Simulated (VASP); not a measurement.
# Ba2LuCu3O6 (P4/mmm) in VASP: reference runs, part 2 of 2

VASP 6.6.1.

## 3. Single point, PBE (atoms moved at random, drawn with an rms of 0.05 Å)

File INCAR:

```
PREC = Accurate
ENCUT = 520
EDIFF = 1E-7
ISMEAR = -1
SIGMA = 0.05
LREAL = False
LASPH = True
NELM = 60
ALGO = Normal
ISIF = 2
LWAVE = False
LCHARG = True
GGA = PE
LELF = True
LVHAR = True
NBANDS = 69
```

File KPOINTS:

```
regular mesh
0
Gamma
  7 7 3
```

File POSCAR:

```
Ba2LuCu3O6
1.0
    3.8399000000      0.0000000000      0.0000000000
    0.0000000000      3.8399000000      0.0000000000
    0.0000000000      0.0000000000     11.8410000000
Lu Ba Cu O
1 2 3 6
Direct
    0.4977720000      0.5151750000      0.5004400000
    0.4926240000      0.5029610000      0.8024690000
    0.5053240000      0.4908120000      0.1968780000
    0.0024800000     -0.0040730000      0.0049710000
   -0.0039830000      0.0049670000      0.6372500000
    0.0016960000     -0.0116180000      0.3622120000
    0.5000020000     -0.0023980000      0.6171630000
    0.0012680000      0.5022450000      0.6214040000
    0.4868850000     -0.0017150000      0.3774980000
   -0.0009820000      0.4986800000      0.3798930000
   -0.0017010000      0.0058690000      0.8460730000
   -0.0005050000      0.0078590000      0.1568770000
```

Potentials or basis: VASP PAW PBE potentials, release 64 (Lu, Ba_sv, Cu, O).

Started as:

```sh
$ cat potpaw_PBE.64/Lu/POTCAR potpaw_PBE.64/Ba_sv/POTCAR potpaw_PBE.64/Cu/POTCAR potpaw_PBE.64/O/POTCAR > POTCAR
$ mpirun -np 1 vasp_std > vasp.out
```

OUTCAR:

```text
PREC = Accurate
   ENCUT = 520
   EDIFF = 1E-7
   ISMEAR = -1
   LREAL = False
   LASPH = True
   NELM = 60
   ISIF = 2
   GGA = PE

 ion  position               nearest neighbor table
   1  0.498  0.515  0.500-   7 2.31   9 2.36   8 2.39  10 2.39  10 2.40   8 2.41   7 2.42   9 2.46
                             6 3.10   6 3.12   5 3.13   5 3.14   5 3.18   5 3.19   6 3.22   6 3.24
   2  0.493  0.503  0.802-  11 2.74  11 2.76  11 2.77  11 2.79   8 2.86   8 2.90   7 2.90   7 2.93
                             5 3.33   5 3.34   5 3.35   5 3.36   1 3.58   4 3.59   4 3.62   4 3.63
   3  0.505  0.491  0.197-  12 2.70  12 2.73  12 2.79  12 2.82   9 2.86  10 2.88   9 2.89  10 2.91
                             6 3.33   6 3.34   6 3.35   6 3.36   4 3.52   4 3.54   4 3.55   4 3.56
   4  0.002  0.996  0.005-  12 1.80  11 1.88   3 3.52   3 3.54   3 3.55   3 3.56   2 3.59   2 3.62
                             2 3.63   2 3.66
   5  0.996  0.005  0.637-   8 1.92   7 1.92   8 1.94   7 1.95   1 3.13   1 3.14   1 3.18   1 3.19
                             2 3.33   2 3.34   2 3.35   2 3.36
   6  0.002  0.988  0.362-   9 1.87  10 1.89  10 1.97   9 1.99   1 3.10   1 3.12   1 3.22   1 3.24
                             3 3.33   3 3.34   3 3.35   3 3.36
   7  0.500  0.998  0.617-   5 1.92   5 1.95   1 2.31   1 2.42   2 2.90   2 2.93
   8  0.001  0.502  0.621-   5 1.92   5 1.94   1 2.39   1 2.41   2 2.86   2 2.90
   9  0.487  0.998  0.377-   6 1.87   6 1.99   1 2.36   1 2.46   3 2.86   3 2.89
  10  0.999  0.499  0.380-   6 1.89   6 1.97   1 2.39   1 2.40   3 2.88   3 2.91
  11  0.998  0.006  0.846-   4 1.88   2 2.74   2 2.76   2 2.77   2 2.79
  12  0.999  0.008  0.157-   4 1.80   3 2.70   3 2.73   3 2.79   3 2.82

  LATTYP: Found a simple tetragonal cell.
 ALAT       =     3.8399000000
 C/A-ratio  =     3.0836740540

  Lattice vectors:

 A1 = (   3.8399000000,   0.0000000000,   0.0000000000)
 A2 = (   0.0000000000,   3.8399000000,   0.0000000000)
 A3 = (   0.0000000000,   0.0000000000,  11.8410000000)

Analysis of symmetry for initial positions (statically):
=====================================================================
 Subroutine PRICEL returns:
 Original cell was already a primitive cell.

 Routine SETGRP: Setting up the symmetry group for a
 simple tetragonal supercell.

 Subroutine GETGRP returns: Found  1 space group operations
 (whereof  1 operations were pure point group operations)
 out of a pool of 16 trial point group operations.

The static configuration has the point symmetry C_1 .

Analysis of symmetry for dynamics (positions and initial velocities):
=====================================================================
 Subroutine PRICEL returns:
 Original cell was already a primitive cell.

 Routine SETGRP: Setting up the symmetry group for a
 simple tetragonal supercell.

 Subroutine GETGRP returns: Found  1 space group operations
 (whereof  1 operations were pure point group operations)
 out of a pool of 16 trial point group operations.

The dynamic configuration has the point symmetry C_1 .

 Subroutine INISYM returns: Found  1 space group operations
 (whereof  1 operations are pure point group operations),
 and found     1 'primitive' translations

----------------------------------------------------------------------------------------

                                     Primitive cell

  volume of cell :     174.5936

  direct lattice vectors                    reciprocal lattice vectors
[... 96 lines left out ...]
   NGXF,Y,Z  is equivalent  to a cutoff of  25.98, 25.98, 25.27 a.u.
 SYSTEM =  unknown system
   PREC   = accura    normal or accurate (medium, high low for compatibility)
   ISTART =      0    job   : 0-new  1-cont  2-samecut
   ICHARG =      2    charge: 1-file 2-atom 10-const
   ISPIN  =      1    spin polarized calculation?
   LNONCOLLINEAR =      F non collinear calculations
   LSORBIT =      F    spin-orbit coupling
   LASPH  =      T    aspherical Exc in radial PAW
   ENCUT  =  520.0 eV  38.22 Ry    6.18 a.u.   7.14  7.14 22.02*2*pi/ulx,y,z
   NELM   =     60;   NELMIN=  2; NELMDL= -5     # of ELM steps
   EDIFF  = 0.1E-06   stopping-criterion for ELM
   LREAL  =      F    real-space projection
   EDIFFG = 0.1E-05   stopping-criterion for IOM
   NSW    =      0    number of steps for IOM
   IBRION =     -1    ionic relax: 0-MD 1-quasi-New 2-CG
   NFREE  =      0    steps in history (QN), initial steepest desc. (CG)
   ISIF   =      2    stress and relaxation
   ISYM   =      2    0-nonsym 1-usesym 2-fastsym
   POTIM  = 0.5000    time-step for ionic-motion
   TEBEG  =    0.0;   TEEND  =   0.0 temperature during run
   PSTRESS=    0.0 pullay stress
   NELECT =     114.0000    total number of electrons
   NUPDOWN=      -1.0000    fix difference up-down
   EMIN   =  10.00;   EMAX   =-10.00  energy-range for DOS
   EFERMI =   0.00;   METHOD = LEGACY
   ISMEAR =    -1;   SIGMA  =   0.05  broadening in eV -4-tet -1-fermi 0-gaus
   EFERMI_NEDOS =   21; number of points for ismear=-14 and -15
   IALGO  =     38    algorithm
   IMIX   =      4    mixing-type and parameters
     AMIX     =   0.40;   BMIX     =  1.00
     AMIX_MAG =   1.60;   BMIX_MAG =  1.00
  volume/ion in A,a.u.               =      14.55        98.18
  Fermi-wavevector in a.u.,A,eV,Ry     =   1.420257  2.683897 27.444732  2.017131
  Thomas-Fermi vector in A             =   2.541192
   LORBIT       =      0    0 simple, 1 ext, 2 COOP (PROOUT), +10 PAW based schemes
   GGA     = PE    functional components
   LHFCALC =     F    Hartree Fock is set to
   AEXX    =    0.0000 exact exchange contribution
   IVDW    =     0    specifies the selected vdW correction
   LEPSILON=     F    determine dielectric tensor
   LRPA    =     F    only Hartree local field effects (RPA)
 non-spin polarized calculation
  energy-cutoff  :      520.00
  volume of cell :      174.59
 maximum number of plane-waves:      4722
 NGX is ok and might be reduce to    30
   NGX = 15   NGY = 15   NGZ = 45

 number of electron     114.0000019 magnetization

 Free energy of the ion-electron system (eV)
  ---------------------------------------------------
  ext. energy  EPLUGINS =         0.00000000
  ---------------------------------------------------
  free energy    TOTEN  =       -71.35867997 eV

  energy without entropy =      -71.32944811  energy(sigma->0) =      -71.34406404

 E-fermi :   3.5610     XC(G=0): -10.7894

 val. band max:        3.5190531154   @ k =   0.1429  -0.4286   0.3333
 cond. band min:       3.6043355445   @ k =   0.2857   0.1429   0.3333
 fundamental gap:      0.0852824291
 Fermi energy:         3.5610450778

 k-point     1 :       0.0000    0.0000    0.0000
  band No.  band energies     occupation
      1     -51.4252      2.00000
      2     -22.7940      2.00000
      3     -22.7790      2.00000
      4     -22.2844      2.00000
      5     -22.1201      2.00000
      6     -22.1190      2.00000
[... 1717 lines left out ...]
     68      10.3833      0.00000
     69      10.8177      0.00000

 [... further k-points ...]

------------------------ aborting loop because EDIFF is reached ----------------------------------------

  FORCE on cell =-STRESS in cart. coord.  units (eV):
  Direction    XX          YY          ZZ          XY          YZ          ZX
  --------------------------------------------------------------------------------------
  -------------------------------------------------------------------------------------
  Total        4.8493467      4.9926854      2.3299317      0.0121971     -0.0343197      0.2923389
  in kB       44.5005731     45.8159369     21.3808789      0.1119278     -0.3149389      2.6826808
  external PRESSURE =      37.2324629 kB  Pullay stress =       0.0000000 kB

 VOLUME and BASIS-vectors are now :
 -----------------------------------------------------------------------------
  energy-cutoff  :      520.00
  volume of cell :      174.59
      direct lattice vectors                 reciprocal lattice vectors
     3.839900000  0.000000000  0.000000000     0.260423449  0.000000000  0.000000000
     0.000000000  3.839900000  0.000000000     0.000000000  0.260423449  0.000000000
     0.000000000  0.000000000 11.841000000     0.000000000  0.000000000  0.084452327

 POSITION                                       TOTAL-FORCE (eV/Angst)
 -----------------------------------------------------------------------------------
      1.91139      1.97822      5.92571         0.005107     -0.315184     -0.158929
      1.89163      1.93132      9.50204         0.081233      0.008158      0.331557
      1.94039      1.88467      2.33123        -0.088977      0.127655     -0.104275
      0.00952      3.82426      0.05886        -0.052881      0.112672     -1.105297
      3.82461      0.01907      7.54568         0.237928     -0.158431     -0.094799
      0.00651      3.79529      4.28895        -0.849457      0.754197      0.046023
      1.91996      3.83069      7.30783        -0.205831      0.188410     -0.121750
      0.00487      1.92857      7.35804        -0.072385      0.124002     -0.276120
      1.86959      3.83331      4.46995         1.020719     -0.036395      0.309806
      3.83613      1.91488      4.49831        -0.111050     -0.540182      0.325721
      3.83337      0.02254     10.01835        -0.010797     -0.086126      0.938328
      3.83796      0.03018      1.85758         0.046390     -0.178776     -0.090266
 -----------------------------------------------------------------------------------
    total drift:                                0.000979      0.002026      0.002318

  FREE ENERGIE OF THE ION-ELECTRON SYSTEM (eV)
  ---------------------------------------------------
  free  energy   TOTEN  =       -71.3586799721 eV

  energy  without entropy=      -71.3294481098  energy(sigma->0) =      -71.34406404
```

It took 19 min on 1 thread of Intel Xeon 6975P-C (Granite Rapids), shared host; peak memory 0.83 GiB.

Results:

* Free energy: -71.3587 eV
* Pressure: 3.7 GPa
* Largest force: 1.137 eV/Å
* Band gap on the k mesh: none (metal or under the smearing width)

Forces in eV/Å, atoms in the order of the input:
```
Lu   0.005 -0.315 -0.159
Ba   0.081  0.008  0.332
Ba  -0.089  0.128 -0.104
Cu  -0.053  0.113 -1.105
Cu   0.238 -0.158 -0.095
Cu  -0.849  0.754  0.046
O   -0.206  0.188 -0.122
O   -0.072  0.124 -0.276
O    1.021 -0.036  0.310
O   -0.111 -0.540  0.326
O   -0.011 -0.086  0.938
O    0.046 -0.179 -0.090
```

Caveat: the run has no spin polarisation; semilocal functionals often make such compounds metallic where correlation or magnetic order opens a gap, which also shifts bond lengths. Spin-orbit coupling is left out, which matters for the levels of Ba, Lu.
